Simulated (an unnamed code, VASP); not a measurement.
# BAs: VASP beside the unnamed code, part 2 of 2

Wanted: the spread between two codes on one cell, functional and k mesh.

VASP 6.6.1 and the unnamed code.

So far: The structure; VASP: zone-centre phonons, LDA.

## 3. The unnamed code: zone-centre phonons, LDA

Level of this step: the unnamed code beside VASP: Kohn-Sham DFT, plane waves, LDA (unnamed code).

The unnamed code runs on its default PAW (the set named soft_2) files.

The same cell, functional (in two slightly different forms) and mesh now go to the unnamed code, which takes its cutoff from its data sets.

Contents of input.yaml:

```yaml
crystal:
  lattice:
    - [0.0, 2.3947341337, 2.3947341337]
    - [2.3947341337, 0.0, 2.3947341337]
    - [2.3947341337, 2.3947341337, 0.0]
  atoms:
    - { symbol: As, position: [0.75, 0.75, 0.75] }
    - { symbol: B, position: [0.0, 0.0, 0.0] }
hamiltonian:
  xc: lda
  pseudopotentials: { kind: paw }
kpoints:
  mp_grid: { grid: [16, 16, 16] }
scf:
  occupations: { method: fixed }
phonons:
  method: dfpt
  qpoints: [[0, 0, 0]]
  dielectric: true
  rigid_motions: translations
```

The run is started by

```console
> dft run input.yaml --threads 4 --pin off --max-ram 9216MiB --backend cpu --events-out ev --progress --plain --runs-dir out
```

Numbers of over 12 decimals in the logs are rounded to 6 here.

What it wrote:

```text
Engine: dft, aarch64-unknown-linux-gnu
Pseudopotentials: kind: paw
Pseudopotential: As, paw, valence charge 15, recommended cutoff 420 eV (normal), As.paw
Pseudopotential: B, paw, valence charge 3, recommended cutoff 420 eV (normal), B.paw
Functional definition: SPW92
  exchange = slater_x
  correlation = pw_c
Crystal: 2 atoms, lattice volume = 27.466 Å³
Basis set: ecut = 420 eV, 537 PW (Γ), exchange–correlation on 48×48×48 points (8 copies of the dense FFT grid, shifted against one another)
Bands: 13, of which v1, the nominal top of the filled ones, is band 9 counted from 1 (8 counted from 0)
Symmetry: 24 space group operations
k-points: 621 of 4096 (irreducible under 4 space group operations, time reversal used)
Non-local potential: As, projectors of the file, l = 0: 2, l = 1: 2, l = 2: 3, l = 3: 1
Non-local potential: B, projectors of the file, l = 0: 2, l = 1: 2, l = 2: 1
PAW form: soft (Blöchl's): semilocal exchange-correlation on the pseudo side does not see the compensation charge
PAW frozen core: As, regenerated for the run's functional, and the local potential with it (the file was generated under x = pbe(κ = 0.804, μ = 0.219515), c = pbe(β = 0.066725))
PAW frozen core: B, regenerated for the run's functional, and the local potential with it (the file was generated under x = pbe(κ = 0.804, μ = 0.219515), c = pbe(β = 0.066725))
PAW one-centre angular grid: As, 590 points (default); XC on 64 Gauss nodes
PAW one-centre angular grid: B, 110 points (default); XC on 64 Gauss nodes
Initial density: superposition of atomic densities (neutral atoms: chi_scale 0, normalization atom), corrected by the library's trained network
Initial wavefunctions: pseudopotential atomic-orbital guess
Functional: x = slater, c = lda
SCF iter   1: F=—  HF=-4923.518478 eV  |F-HF|=—  |Δ(HF+E_count)|=         —  Δρ=7.11e-3  dr2=1.42e-2  ethr=1.77e-3  ⟨swp⟩=4.5  Hψ=40677  notcnv=0  defer=873
preconditioner: auto → none  [insulator: Δε(μ)=1.145 eV  Ē_g=12.288 eV  n_scr=8 (ndim 8)  ℏωp=20.0 eV  f_vac=0.001  ε∞_Penn≈3.7]
SCF iter   2: F=—  HF=-4923.514035 eV  |F-HF|=—  |Δ(HF+E_count)|=   4.44e-3  Δρ=2.19e-3  dr2=8.05e-4  ethr=7.88e-5  ⟨swp⟩=2.0  Hψ=14569  notcnv=0  defer=1221
SCF iter   3: F=—  HF=-4923.513690 eV  |F-HF|=—  |Δ(HF+E_count)|=   3.45e-4  Δρ=1.07e-3  dr2=1.32e-4  ethr=4.47e-6  ⟨swp⟩=2.0  Hψ=14925  notcnv=0  defer=1221
SCF iter   4: F=—  HF=-4923.513665 eV  |F-HF|=—  |Δ(HF+E_count)|=   2.48e-5  Δρ=3.56e-4  dr2=1.35e-5  ethr=7.35e-7  ⟨swp⟩=1.0  Hψ=8073  notcnv=0  defer=307
SCF iter   5: F=—  HF=-4923.513662 eV  |F-HF|=—  |Δ(HF+E_count)|=   3.29e-6  Δρ=5.08e-5  dr2=2.94e-7  ethr=7.49e-8  ⟨swp⟩=2.0  Hψ=13588  notcnv=0
SCF iter   6: F=—  HF=-4923.513662 eV  |F-HF|=—  |Δ(HF+E_count)|=   8.37e-8  Δρ=4.53e-6  dr2=2.12e-9  ethr=1.63e-9  ⟨swp⟩=1.0  Hψ=8073  notcnv=0
SCF iter   7: F=-4923.513662 eV  HF=-4923.513662 eV  |F-HF|=1.82e-11  |Δ(HF+E_count)|=  7.53e-10  Δρ=2.69e-7  dr2=1.36e-11  ethr=1.00e-12  ⟨swp⟩=6.5  Hψ=38365  notcnv=0
SCF 1 converged in 7 iterations: F = -4923.513662 eV  dr2 = 1.36e-11
  greatest PAW one-centre occupation: 0.999 electrons in one spin orbital (limit 2), on the As atom at site 0 (counted from 0), in its partial waves of l = 2
DFPT response loops at Γ: preconditioner auto → none (the input reference at scf.mixing.eps_inf says where Resta's filter doesn't serve); β = 0.50; Broyden in place of MSR1
── the response to a field inside a basis, on 16×16×16 k-points: an SCF that follows is theirs, and a resumed run solves both again ──
Bands: 10, of which v1, the nominal top of the filled ones, is band 9 counted from 1 (8 counted from 0)
k-points: 408 of 4096 (irreducible under 6 space group operations, time reversal used)
Initial density: handed on by an earlier stage of this run
Initial wavefunctions: pseudopotential atomic-orbital guess (no wavefunctions were taken with the density)
Eigensolver: Dense (408 Hₖ)
SCF iter   1: F=—  HF=-4923.512937 eV  |F-HF|=—  |Δ(HF+E_count)|=         —  Δρ=1.20e-4  dr2=1.01e-6  ethr=1.00e-1
preconditioner: auto → none  [insulator: Δε(μ)=1.229 eV  Ē_g=9.585 eV  n_scr=8 (ndim 8)  ℏωp=20.0 eV  f_vac=0.000  ε∞_Penn≈5.4]
SCF iter   2: F=—  HF=-4923.512935 eV  |F-HF|=—  |Δ(HF+E_count)|=   1.15e-6  Δρ=7.07e-5  dr2=5.05e-7  ethr=5.60e-9
SCF iter   3: F=-4923.512935 eV  HF=-4923.512935 eV  |F-HF|=4.41e-8  |Δ(HF+E_count)|=   8.57e-8  Δρ=2.40e-5  dr2=7.56e-8  ethr=2.81e-9
SCF 1 converged in 3 iterations: F = -4923.512935 eV  dr2 = 7.56e-8
DFPT response loops at Γ: mixed as the last ones told, above
SCF converged after 7 iterations
Free energy (F): -4923.513662 eV
Harris-Foulkes:  -4923.513662 eV  (|F-HF|=1.82e-11)
Internal energy: -4923.513662 eV  (E = F + TS)
E sigma→0 (E₀):  -4923.513662 eV
Fermi energy:    10.716463 eV
--- Per-component energies (eV) ---
  E_band       = -218.117114
  E_kinetic    = 152.258138
  E_local      = -1709.889290  (includes V_loc(G=0)·N_el)
  E_nonlocal   = -652.011110
  E_hartree    = 944.026679
  E_xc         = -110.936241
  E_vxc        = -117.733461  (∫ρ·V_xc dr)
  E_paw        = -1827.800567  (= ΣΔE_a)
  E_vpaw       = 221.205386  (= ΣTr[D̂ρ^β])
  E_aug_tail   = 0.000008  (compensation charges beyond the density's cutoff)
  E_ewald      = -1721.282343
  E_core_change = 2.121064  (= ΣΔE_core)
  E_smearing   = -0.000000  (= −TS)
  E_closure    = -0.000000  (closes the sum)
  Σ components = -4923.513662   (vs F -4923.513662, Δ=0.00e0)
--- Band table (eV; the first three rows and the last of 621) ---
  k-point 0: bands = [... 5 lower, -4.6044, 10.7165, 10.7165, 10.7165, 13.9599, 13.9599, 13.9599, 15.2641]
  k-point 1: bands = [... 5 lower, -4.5408, 10.0858, 10.5891, 10.5891, 14.0659, 14.1270, 14.1270, 15.6382]
  k-point 2: bands = [... 5 lower, -4.3512, 8.7669, 10.2834, 10.2834, 14.0387, 14.5299, 14.5299, 16.5600]
  k-point 620: bands = [... 5 lower, -0.3741, 2.8280, 5.2673, 5.5624, 15.9133, 16.5272, 17.4058, 17.7160]
--- Phonons (Γ-DFPT): 2 representative perturbations + reference, on 621 of 4096 k-points (Σ response iterations 6) ---
  k mesh reduced under 4 symmetry operations, with k and −k counted as one. Each operation leaves every solved perturbation unchanged. A smaller set is not considered because the run solves the response to a homogeneous field
  ASR residual: 8.702e-5 → 0.000e0 eV/Å²; symmetrization residual: 1.018e-6 eV/Å²
  ASR residual per site (eV/Å²): 1.20e-6 8.70e-5
  Γ frequencies (cm⁻¹): 0.00 0.00 0.00 674.72 674.72 674.72
  ε∞ (high-frequency dielectric tensor):
        9.806785    -0.000000     0.000000
       -0.000000     9.806785     0.000000
        0.000000     0.000000     9.806785
  ε⁰ (static dielectric tensor: ions relaxed, cell fixed):
        9.885809    -0.000000     0.000000
       -0.000000     9.885809     0.000000
        0.000000     0.000000     9.885809
  ε⁰ − ε∞ (ionic part):
        0.079024     0.000000    -0.000000
        0.000000     0.079024     0.000000
       -0.000000     0.000000     0.079024
  softest optical mode at Γ: 674.72 cm⁻¹; the repairs (sum rule, projections) moved no ω² at Γ by more than (1.53 cm⁻¹)²
  Born effective charges Z* (e; rows j = field, columns β = displacement):
    site 0:
         0.43555    0.00000   -0.00000
         0.00000    0.43555    0.00000
        -0.00000    0.00000    0.43555
    site 1:
        -0.43555   -0.00000    0.00000
        -0.00000   -0.43555   -0.00000
         0.00000   -0.00000   -0.43555
  Z* charge neutrality: 2.451e-4 e pre-enforcement
  solved inside a basis spanned on kpoints, on 16×16×16 k-points, its susceptibility summed on 20×20×20: ε∞ is read to err by 2.7e-2, Z* by 1.6e-2 e (field_mesh: kpoints solves on kpoints); Z* is corrected for what the basis lacks
  optical modes at Γ without the LO–TO term, one row a degenerate level:
      ω (cm⁻¹)  modes    IR ((D/Å)²/amu)
        674.72      3             1.3899
  optical modes at Γ + LO–TO along q̂ = [1.0000, 0.0000, 0.0000]:
      ω (cm⁻¹)  modes    IR ((D/Å)²/amu)
        674.72      2             0.9266
        677.44      1             0.4633
  optical modes at Γ + LO–TO along q̂ = [0.0000, 1.0000, 0.0000]:
      ω (cm⁻¹)  modes    IR ((D/Å)²/amu)
        674.72      2             0.9266
        677.44      1             0.4633
  optical modes at Γ + LO–TO along q̂ = [0.0000, 0.0000, 1.0000]:
      ω (cm⁻¹)  modes    IR ((D/Å)²/amu)
        674.72      2             0.9266
        677.44      1             0.4633
--- Phonons (arbitrary-q DFPT): 1 explicit q-point ---
  q = [0, 0, 0] (of the zone-centre solve; hermiticity 1.29e-7, symmetrization 1.16e-13): -0.00 -0.00 -0.00 674.72 674.72 674.72
  sum rule: each row above includes the acoustic sum rule's correction from the zone centre's row sums; it moved no ω² by more than (1.48 cm⁻¹)²
```

Run time: 47 s. Hardware: 4 threads of Arm Neoverse V1, shared host; peak memory 1.1 GiB.

## 4. Differences

Known differences besides the PAW data sets themselves: the two LDA forms differ slightly; the data sets hold 18 valence electrons in the unnamed code (default PAW (the set named soft_2) files) and 8 in VASP; the cutoff is 420 eV in the unnamed code and 500 eV in VASP; the unnamed code makes its cores anew for this functional, VASP keeps those of its LDA data sets. Total energies have different zeros and are not compared.

Compared:

```
                                     quantity  unnamed  VASP  difference
                                        ε∞ xx    9.81   9.76     +0.49 %
                                        ε∞ yy    9.81   9.76     +0.49 %
                                        ε∞ zz    9.81   9.76     +0.49 %
Born charge of As1 (mean of the diagonal) (e)    0.44   0.47       -0.04
 Born charge of B2 (mean of the diagonal) (e)   -0.44  -0.47       +0.04
                           mode 4 to 6 (cm⁻¹)   674.7  679.4     -0.68 %
```

## 5. Further runs

An all-electron run, which needs no data sets, serves as referee.

| run | difference in mode 4 to 6 (%) |
| --- | --- |
| as above | -0.68 |
| unnamed code's all-electron LAPW method | -0.64 |

The further unnamed-code run took 79 s on 4 threads of Arm Neoverse V1, shared host.

## 6. Outcome

```json
{"difference in mode 4 to 6 (zone-centre phonons, LDA)": "-0.68 %"}
```

The difference in mode 4 to 6 is -0.68 % (zone-centre phonons, LDA), within the 3 % picked in this series as the mark of a large difference. For zone-centre phonons, LDA: no further run halves the difference in mode 4 to 6; only the unnamed code's side was varied. The all-electron run, which needs no data set, lies 0.64 % from VASP and 0.041 % from the unnamed code's PAW result, so it sides with the unnamed code. Differences of this kind measure data sets and numerical settings, not the functional's error against experiment.

[Lines on the potential files, build, host, timing and source positions are cut from VASP's logs without a mark.]

[Logs are printed without paths, hosts, clocks, repeated set-up lines and the standing remarks that a program may print on its own settings, such as how far it seeks lower states.]

[Hosts, paths, dates, database ids (printed as entryN), source tags and the programs' standing remarks are cut or masked in the printed files.]
